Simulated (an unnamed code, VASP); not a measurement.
# Cross-check of AlNi between VASP and the unnamed code

Aim: how closely do two programs agree when they are given the same cell, functional and k mesh? The cell is taken from a series of runs on this material, whose earlier steps may have relaxed, scaled, displaced or heated it; both programs get it as it stands.

Method: plane waves, with VASP 6.6.1 beside it; LDA, in the unnamed code.

### Step 1. The starting structure

Symmetry: Pm-3m, No. 221, cubic system. The conventional cell has a = 2.887 Å, b = 2.887 Å, c = 2.887 Å, α = 90.00°, β = 90.00°, γ = 90.00°. Nearest to Al lie 8 Ni at 2.50 Å. Nearest to Ni lie 8 Al at 2.50 Å. Farther neighbours are not listed.

### Step 2. The unnamed code: single point, LDA

The unnamed code runs on its PAW soft_1 files.

A single point takes one fixed geometry, so differences don't come from the geometry; what else differs is listed under the comparison.

File input.yaml:

```yaml
crystal:
  lattice:
    - [2.8874585012, 0.0, 0.0]
    - [0.0, 2.8874585012, 0.0]
    - [0.0, 0.0, 2.8874585012]
  atoms:
    - { symbol: Al, position: [0.0, 0.0, 0.0] }
    - { symbol: Ni, position: [0.5, 0.5, 0.5] }
kpoints:
  mp_grid: { grid: [16, 16, 16] }
hamiltonian:
  xc: lda
  pseudopotentials: { kind: paw, paw: { folder: soft_1 }, xc_functional: pbe }
scf:
  occupations: { method: methfessel_paxton, width: 0.2 }
output:
  forces: true
  stress: true
  eigenvalues: true
```

Run with:

```
dft run input.yaml --threads 4 --pin off --max-ram 10240MiB --backend cpu --events-out ev --progress --plain --runs-dir out
```

Numbers of over 12 decimals in the logs are rounded to 6 here.

The log of the run:

```text
Engine: dft, aarch64-unknown-linux-gnu
Pseudopotentials: kind: paw
Pseudopotential: Al, paw, valence charge 3, recommended cutoff 420 eV (normal), soft_1/Al.paw
Pseudopotential: Ni, paw, valence charge 18, recommended cutoff 420 eV (normal), soft_1/Ni.paw
Functional definition: SPW92
  exchange = slater_x
  correlation = pw_c
Crystal: 2 atoms, lattice volume = 24.074 Å³
Basis set: ecut = 420 eV, 461 PW (Γ)
Bands: 15, of which v1, the nominal top of the filled ones, is band 11 counted from 1 (10 counted from 0)
Symmetry: 48 space group operations
Space group: Pm-3m (ITA 221), of the structure as read, at distance tolerance 2.9e-5 Å
k-points: 165 of 4096
Non-local potential: Al, projectors of the file, l = 0: 2, l = 1: 2, l = 2: 1
Non-local potential: Ni, projectors of the file, l = 0: 3, l = 1: 2, l = 2: 3, l = 3: 1
PAW form: soft (Blöchl's): semilocal exchange-correlation on the pseudo side does not see the compensation charge
PAW frozen core: Al, regenerated for the run's functional, and the local potential with it (the file was generated under x = pbe(κ = 0.804, μ = 0.219515), c = pbe(β = 0.066725))
PAW frozen core: Ni, regenerated for the run's functional, and the local potential with it (the file was generated under x = pbe(κ = 0.804, μ = 0.219515), c = pbe(β = 0.066725))
PAW one-centre angular grid: Al, 110 points (default); XC on 64 Gauss nodes
PAW one-centre angular grid: Ni, 590 points (default); XC on 64 Gauss nodes
Initial density: superposition of atomic densities (chi_scale 0.1, normalization cell, long waves kept (reshape's long-wave potential 0.00 eV rms))
Initial wavefunctions: pseudopotential atomic-orbital guess
Functional: x = slater, c = lda
SCF iter   1: F=—  HF=-6288.066630 eV  |F-HF|=—  |Δ(HF+E_count)|=         —  Δρ=8.59e-2  dr2=1.80e0  ethr=3.10e-3  ⟨swp⟩=4.1  Hψ=11026  notcnv=0
preconditioner: auto → none  [metal: Δε(μ)=0.044 eV  Ē_g=10.111 eV  σ=0.200 eV  W_gap=0.18  n_scr=6 (ndim 8)  ℏωp=27.3 eV  f_vac=0.000  D(μ)=0.54/eV (n_scr^D=0)  sad-step TF]
SCF iter   2: F=—  HF=-6287.867906 eV  |F-HF|=—  |Δ(HF+E_count)|=   1.99e-1  S|Δr|=    0.00e0  Δρ=6.26e-2  dr2=1.03e0  ethr=3.10e-3  ⟨swp⟩=2.0  Hψ=4443  notcnv=0  defer=51
SCF iter   3: F=—  HF=-6287.653902 eV  |F-HF|=—  |Δ(HF+E_count)|=   2.14e-1  S|Δr|=    0.00e0  Δρ=2.44e-2  dr2=1.30e-1  ethr=3.10e-3  ⟨swp⟩=2.0  Hψ=3194  notcnv=0  defer=51
SCF iter   4: F=—  HF=-6287.631959 eV  |F-HF|=—  |Δ(HF+E_count)|=   2.19e-2  S|Δr|=    0.00e0  Δρ=5.58e-3  dr2=4.51e-3  ethr=6.21e-4  ⟨swp⟩=2.0  Hψ=4323  notcnv=0  defer=48
SCF iter   5: F=—  HF=-6287.631794 eV  |F-HF|=—  |Δ(HF+E_count)|=   1.66e-4  S|Δr|=    0.00e0  Δρ=1.00e-3  dr2=1.23e-4  ethr=2.15e-5  ⟨swp⟩=2.3  Hψ=3306  notcnv=0  defer=48
SCF iter   6: F=—  HF=-6287.631762 eV  |F-HF|=—  |Δ(HF+E_count)|=   3.14e-5  S|Δr|=    0.00e0  Δρ=2.51e-4  dr2=8.83e-6  ethr=5.84e-7  ⟨swp⟩=2.4  Hψ=3840  notcnv=0  defer=48
SCF iter   7: F=—  HF=-6287.631787 eV  |F-HF|=—  |Δ(HF+E_count)|=   2.42e-5  S|Δr|=    0.00e0  Δρ=3.32e-5  dr2=1.76e-7  ethr=4.20e-8  ⟨swp⟩=2.2  Hψ=3280  notcnv=0  defer=48
SCF iter   8: F=-6287.631787 eV  HF=-6287.631787 eV  |F-HF|=5.23e-10  |Δ(HF+E_count)|=   2.83e-8  S|Δr|=    0.00e0  Δρ=1.76e-6  dr2=5.24e-10  ethr=4.76e-10  ⟨swp⟩=5.9  Hψ=10240  notcnv=0
SCF 1 converged in 8 iterations: F = -6287.631787 eV  dr2 = 5.24e-10
  greatest PAW one-centre occupation: 1.001 electrons in one spin orbital (limit 2), on the Ni atom at site 1 (counted from 0), in its partial waves of l = 1
SCF converged after 8 iterations
Stability not checked: this state was not tested for a lower state beside it, because cold or Methfessel-Paxton smearing, or corrected tetrahedra, fill the levels in a way that the test cannot read (fill_not_monotonic; see scf.lower_state_search)
Free energy (F): -6287.631787 eV
Harris-Foulkes:  -6287.631787 eV  (|F-HF|=5.23e-10)
Internal energy: -6287.632848 eV  (E = F + TS)
E sigma→0 (E₀):  -6287.632052 eV
Entropy (-TS):   0.001062 eV (0.531 meV/atom)
Fermi energy:    13.425228 eV
--- Per-component energies (eV) ---
  E_band       = -343.593089
  E_kinetic    = 368.563899
  E_local      = -3761.656355  (includes V_loc(G=0)·N_el)
  E_nonlocal   = -102.015021
  E_hartree    = 1967.598681
  E_xc         = -151.353329
  E_vxc        = -177.319687  (∫ρ·V_xc dr)
  E_paw        = -2037.412490  (= ΣΔE_a)
  E_vpaw       = -606.362181  (= ΣTr[D̂ρ^β])
  E_aug_tail   = 0.000845  (compensation charges beyond the density's cutoff)
  E_ewald      = -2571.848916
  E_core_change = 0.489838  (= ΣΔE_core)
  E_smearing   = 0.001062  (= −TS)
  E_closure    = -0.000000  (closes the sum)
  Σ components = -6287.631787   (vs F -6287.631787, Δ=0.00e0)
--- Forces (eV/Å), atoms counted from 1 ---
  atom   1  Al    -0.00000000     0.00000000     0.00000000
  atom   2  Ni     0.00000000    -0.00000000    -0.00000000
  max |Σ_I F_I| component: 9.23e-29 eV/Å
--- Stress (GPa, compression-positive) ---
       -9.541043       0.000000       0.000000
        0.000000      -9.541043       0.000000
        0.000000       0.000000      -9.541043
  P = ⅓ Tr σ = -9.5410 GPa (-95.410 kbar)
--- Band table (eV; the first three rows and the last of 165) ---
  k-point 0: bands = [... 7 lower, 11.8872, 11.8872, 11.8872, 18.8419, 18.8419, 18.8419, 21.5855, 21.5855]
  k-point 1: bands = [... 7 lower, 11.8556, 11.8556, 11.8905, 18.0771, 18.9364, 18.9364, 21.5896, 22.2713]
  k-point 2: bands = [... 7 lower, 11.7684, 11.7684, 11.9002, 16.7158, 19.2129, 19.2129, 21.6019, 23.3548]
  k-point 164: bands = [... 7 lower, 12.4441, 12.4441, 15.4192, 15.4192, 15.4192, 16.9480, 17.8985, 17.8985]
```

Elapsed: 1 s, on 4 threads of Arm Neoverse V1, shared host; peak memory 0.34 GiB.

The column dr2 measures how far the density is from self-consistency, as an energy; F and HF (Harris–Foulkes) agree once it is small.

The run ends at a pressure of -9.54 GPa.

### Step 3. VASP: single point, LDA

The same cell, functional (in two slightly different forms), mesh and smearing now go to VASP, with its own data sets.

Lines of VASP's logs that name or quote its potential files are left out.

File INCAR:

```
SYSTEM = AlNi
PREC = Accurate
ENCUT = 600
EDIFF = 1E-06
NELM = 120
ISMEAR = 1
SIGMA = 0.2
LREAL = .FALSE.
ALGO = Normal
GGA = PW92
NBANDS = 12
LASPH = .TRUE.
LORBIT = 11
LWAVE = .FALSE.
LCHARG = .FALSE.
ISIF = 2
GGA_COMPAT = .FALSE.
```

File POSCAR:

```
AlNi
1.0
    2.8874585012      0.0000000000      0.0000000000
    0.0000000000      2.8874585012      0.0000000000
    0.0000000000      0.0000000000      2.8874585012
Al Ni
1 1
Direct
    0.0000000000      0.0000000000      0.0000000000
    0.5000000000      0.5000000000      0.5000000000
```

File KPOINTS:

```
Automatic mesh
0
Gamma
16 16 16
0 0 0
```

PAW data sets: Al and Ni (LDA family, release 64).

Run with:

```
mpirun -np 1 vasp_std
```

The log of the run:

```text
[banner, memory and clock lines left out]
running    1 mpi-ranks, on    1 nodes
 distrk:  each k-point on    1 cores,    1 groups
 distr:  one band on    1 cores,    1 groups

 POSCAR found type information on POSCAR AlNi
 POSCAR found :  2 types and       2 ions
|                                                                             |
|               ----> ADVICE to this user running VASP <----                  |
|                                                                             |
|     You enforced a specific xc type in the INCAR file but a different       |
|     [... a line on the potential file left out ...]
|     I HOPE YOU KNOW WHAT YOU ARE DOING!                                     |
|                                                                             |

 LDA part: xc-table for (Slater(with rela. corr.)+PW92), standard interpolation
 POSCAR, INCAR and KPOINTS ok, starting setup
 FFT: planning ... GRIDC
 FFT: planning ... GRID_SOFT
 FFT: planning ... GRID
 WAVECAR not read
 entering main loop
       N       E                     dE             d eps       ncg     rms          rms(c)
DAV:   1     0.429749183538E+02    0.42975E+02   -0.61861E+03  4008   0.128E+03
DAV:   2    -0.118016849231E+02   -0.54777E+02   -0.50761E+02  4032   0.206E+02
DAV:   3    -0.134882737380E+02   -0.16866E+01   -0.16677E+01  4848   0.426E+01
DAV:   4    -0.135103121693E+02   -0.22038E-01   -0.22031E-01  4404   0.435E+00
DAV:   5    -0.135108903871E+02   -0.57822E-03   -0.57820E-03  4756   0.786E-01    0.115E+01
DAV:   6    -0.152539314587E+02   -0.17430E+01   -0.46071E+01  4380   0.108E+02    0.149E+01
DAV:   7    -0.121775740828E+02    0.30764E+01   -0.13817E+01  4440   0.653E+01    0.102E+00
DAV:   8    -0.121631258836E+02    0.14448E-01   -0.31982E-01  4852   0.643E+00    0.982E-01
DAV:   9    -0.121481999966E+02    0.14926E-01   -0.47265E-02  4812   0.316E+00    0.168E-01
DAV:  10    -0.121478105617E+02    0.38943E-03   -0.13314E-03  4856   0.542E-01    0.698E-02
DAV:  11    -0.121478104442E+02    0.11753E-06   -0.49633E-05  5484   0.593E-02    0.214E-02
DAV:  12    -0.121478098328E+02    0.61140E-06   -0.17961E-06  3072   0.218E-02
   1 F= -.12147810E+02 E0= -.12148165E+02  d E =0.106526E-02
```

Hardware: 1 MPI rank of AMD EPYC 9R45 (Zen 5), shared host.

From OUTCAR (step 3):

```text
ion  position               nearest neighbor table
   1  0.000  0.000  0.000-   2 2.50   2 2.50   2 2.50   2 2.50   2 2.50   2 2.50   2 2.50   2 2.50

  LATTYP: Found a simple cubic cell.
 ALAT       =     2.8874585012

 Subroutine GETGRP returns: Found 48 space group operations
 (whereof 48 operations were pure point group operations)

The static configuration has the point symmetry O_h .

 Found    165 irreducible k-points:

   k-points           NKPTS =    165   k-points in BZ     NKDIM =    165   number of bands    NBANDS=     12

   dimension x,y,z NGX =    24 NGY =   24 NGZ =   24
   dimension x,y,z NGXF=    48 NGYF=   48 NGZF=   48

   ENCUT  =  600.0 eV  44.10 Ry    6.64 a.u.   5.77  5.77  5.77*2*pi/ulx,y,z

   NELECT =      13.0000    total number of electrons

 k-points in reciprocal lattice and weights: Automatic mesh
   0.00000000  0.00000000  0.00000000       0.000
   0.06250000  0.00000000  0.00000000       0.001
   0.12500000  0.00000000  0.00000000       0.001
   0.18750000  0.00000000  0.00000000       0.001
   0.25000000  0.00000000  0.00000000       0.001
   0.31250000  0.00000000  0.00000000       0.001
   0.37500000  0.00000000  0.00000000       0.001
   0.43750000  0.00000000  0.00000000       0.001
   0.50000000  0.00000000  0.00000000       0.001
[...]
0.50000000  0.50000000  0.43750000       0.001
   0.50000000  0.50000000  0.50000000       0.000

 average (electrostatic) potential at core
       1 -68.5253       2 -81.5955

 E-fermi :   9.6695

 k-point     1 :       0.0000    0.0000    0.0000
  band No.  band energies     occupation
    ...
      2       6.4561      2.00000
      3       6.4561      2.00000
      4       8.1169      2.00000
      5       8.1169      2.00000
      6       8.1169      2.00000
      7      15.1065      0.00000
      8      15.1065      0.00000
      9      15.1065      0.00000
     10      17.8704      0.00000
     11      17.8704      0.00000
    ...

 k-point     2 :       0.0625    0.0000    0.0000
  band No.  band energies     occupation
    ...
      2       6.4519      2.00000
      3       6.4726      2.00000
      4       8.0857      2.00000
      5       8.0857      2.00000
      6       8.1202      2.00000
      7      14.3406      0.00000
      8      15.2011      0.00000
      9      15.2011      0.00000
     10      17.8750      0.00000
     11      18.5595      0.00000
    ...

 k-point     3 :       0.1250    0.0000    0.0000
  band No.  band energies     occupation
    ...
      2       6.4256      2.00000
      3       6.5201      2.00000
      4       7.9993      2.00000
      5       7.9993      2.00000
      6       8.1298      2.00000
      7      12.9761     -0.00000
      8      15.4782      0.00000
      9      15.4782      0.00000
     10      17.8884      0.00000
     11      19.6502      0.00000
    ...

  Total       -1.3849079     -1.3849079     -1.3849079     -0.0000000     -0.0000000      0.0000000
  in kB      -92.1688588    -92.1688588    -92.1688588     -0.0000000     -0.0000000      0.0000000
  external PRESSURE =     -92.1688588 kB  Pullay stress =       0.0000000 kB

  energy-cutoff  :      600.00
  volume of cell :       24.07
      direct lattice vectors                 reciprocal lattice vectors
     2.887458501  0.000000000  0.000000000     0.346325324  0.000000000  0.000000000
     0.000000000  2.887458501  0.000000000     0.000000000  0.346325324  0.000000000
     0.000000000  0.000000000  2.887458501     0.000000000  0.000000000  0.346325324

 POSITION                                       TOTAL-FORCE (eV/Angst)
 -----------------------------------------------------------------------------------
      0.00000      0.00000      0.00000         0.000000      0.000000      0.000000
      1.44373      1.44373      1.44373         0.000000      0.000000      0.000000
 -----------------------------------------------------------------------------------
    total drift:                                0.000000      0.000000     -0.000000

  FREE ENERGIE OF THE ION-ELECTRON SYSTEM (eV)
  ---------------------------------------------------
  free  energy   TOTEN  =       -12.1478098328 eV

  energy  without entropy=      -12.1488750882  energy(sigma->0) =      -12.14816492

 total charge
# of ion       s       p       d       tot
------------------------------------------
    1        0.389   0.415   0.000   0.803
    2        0.479   0.509   8.495   9.482
--------------------------------------------------
tot          0.867   0.924   8.495  10.285

[... 3 further parts left out ...]
```

This run has no spin polarisation, so a moment on Ni, if there is one, isn't seen. Its electron count is odd, so without a moment it is a metal by construction.

### Step 4. Side by side

Known differences besides the potentials themselves: the data sets hold 21 valence electrons in the unnamed code (on its PAW soft_1 files) and 13 in VASP; the cutoff is 420 eV in the unnamed code and 600 eV in VASP; VASP's log shows a relativistic correction to its local exchange, the unnamed code's none. Total energies have different zeros and are not compared.

The two programs side by side:

```tsv
quantity	unnamed code	VASP	difference
pressure (GPa)	-9.54	-9.22	-0.32
```

### Step 5. Results

```json
{
  "difference in pressure (single point, LDA)": "-0.32 GPa"
}
```

In words: The difference in pressure is -0.32 GPa (single point, LDA), within the 1 GPa picked in this series as the mark of a large difference. The data sets hold unlike numbers of valence electrons (21 in the unnamed code and 13 in VASP), so part of the differences may come from the potentials. Such differences can come from data sets, numerical settings and the points named under the comparisons, not from the functional's error against experiment.

[Lines on the potential files, build, host, timing and source positions are cut from VASP's logs without a mark.]

[Logs are printed without paths, hosts, clocks, repeated set-up lines and the standing remarks that a program may print on its own settings, such as how far it seeks lower states.]

[Hosts, paths, dates, database ids (printed as entryN), source tags and the programs' standing remarks are cut or masked in the printed files.]

[VASP runs that did not converge can be left out without a line of their own.]
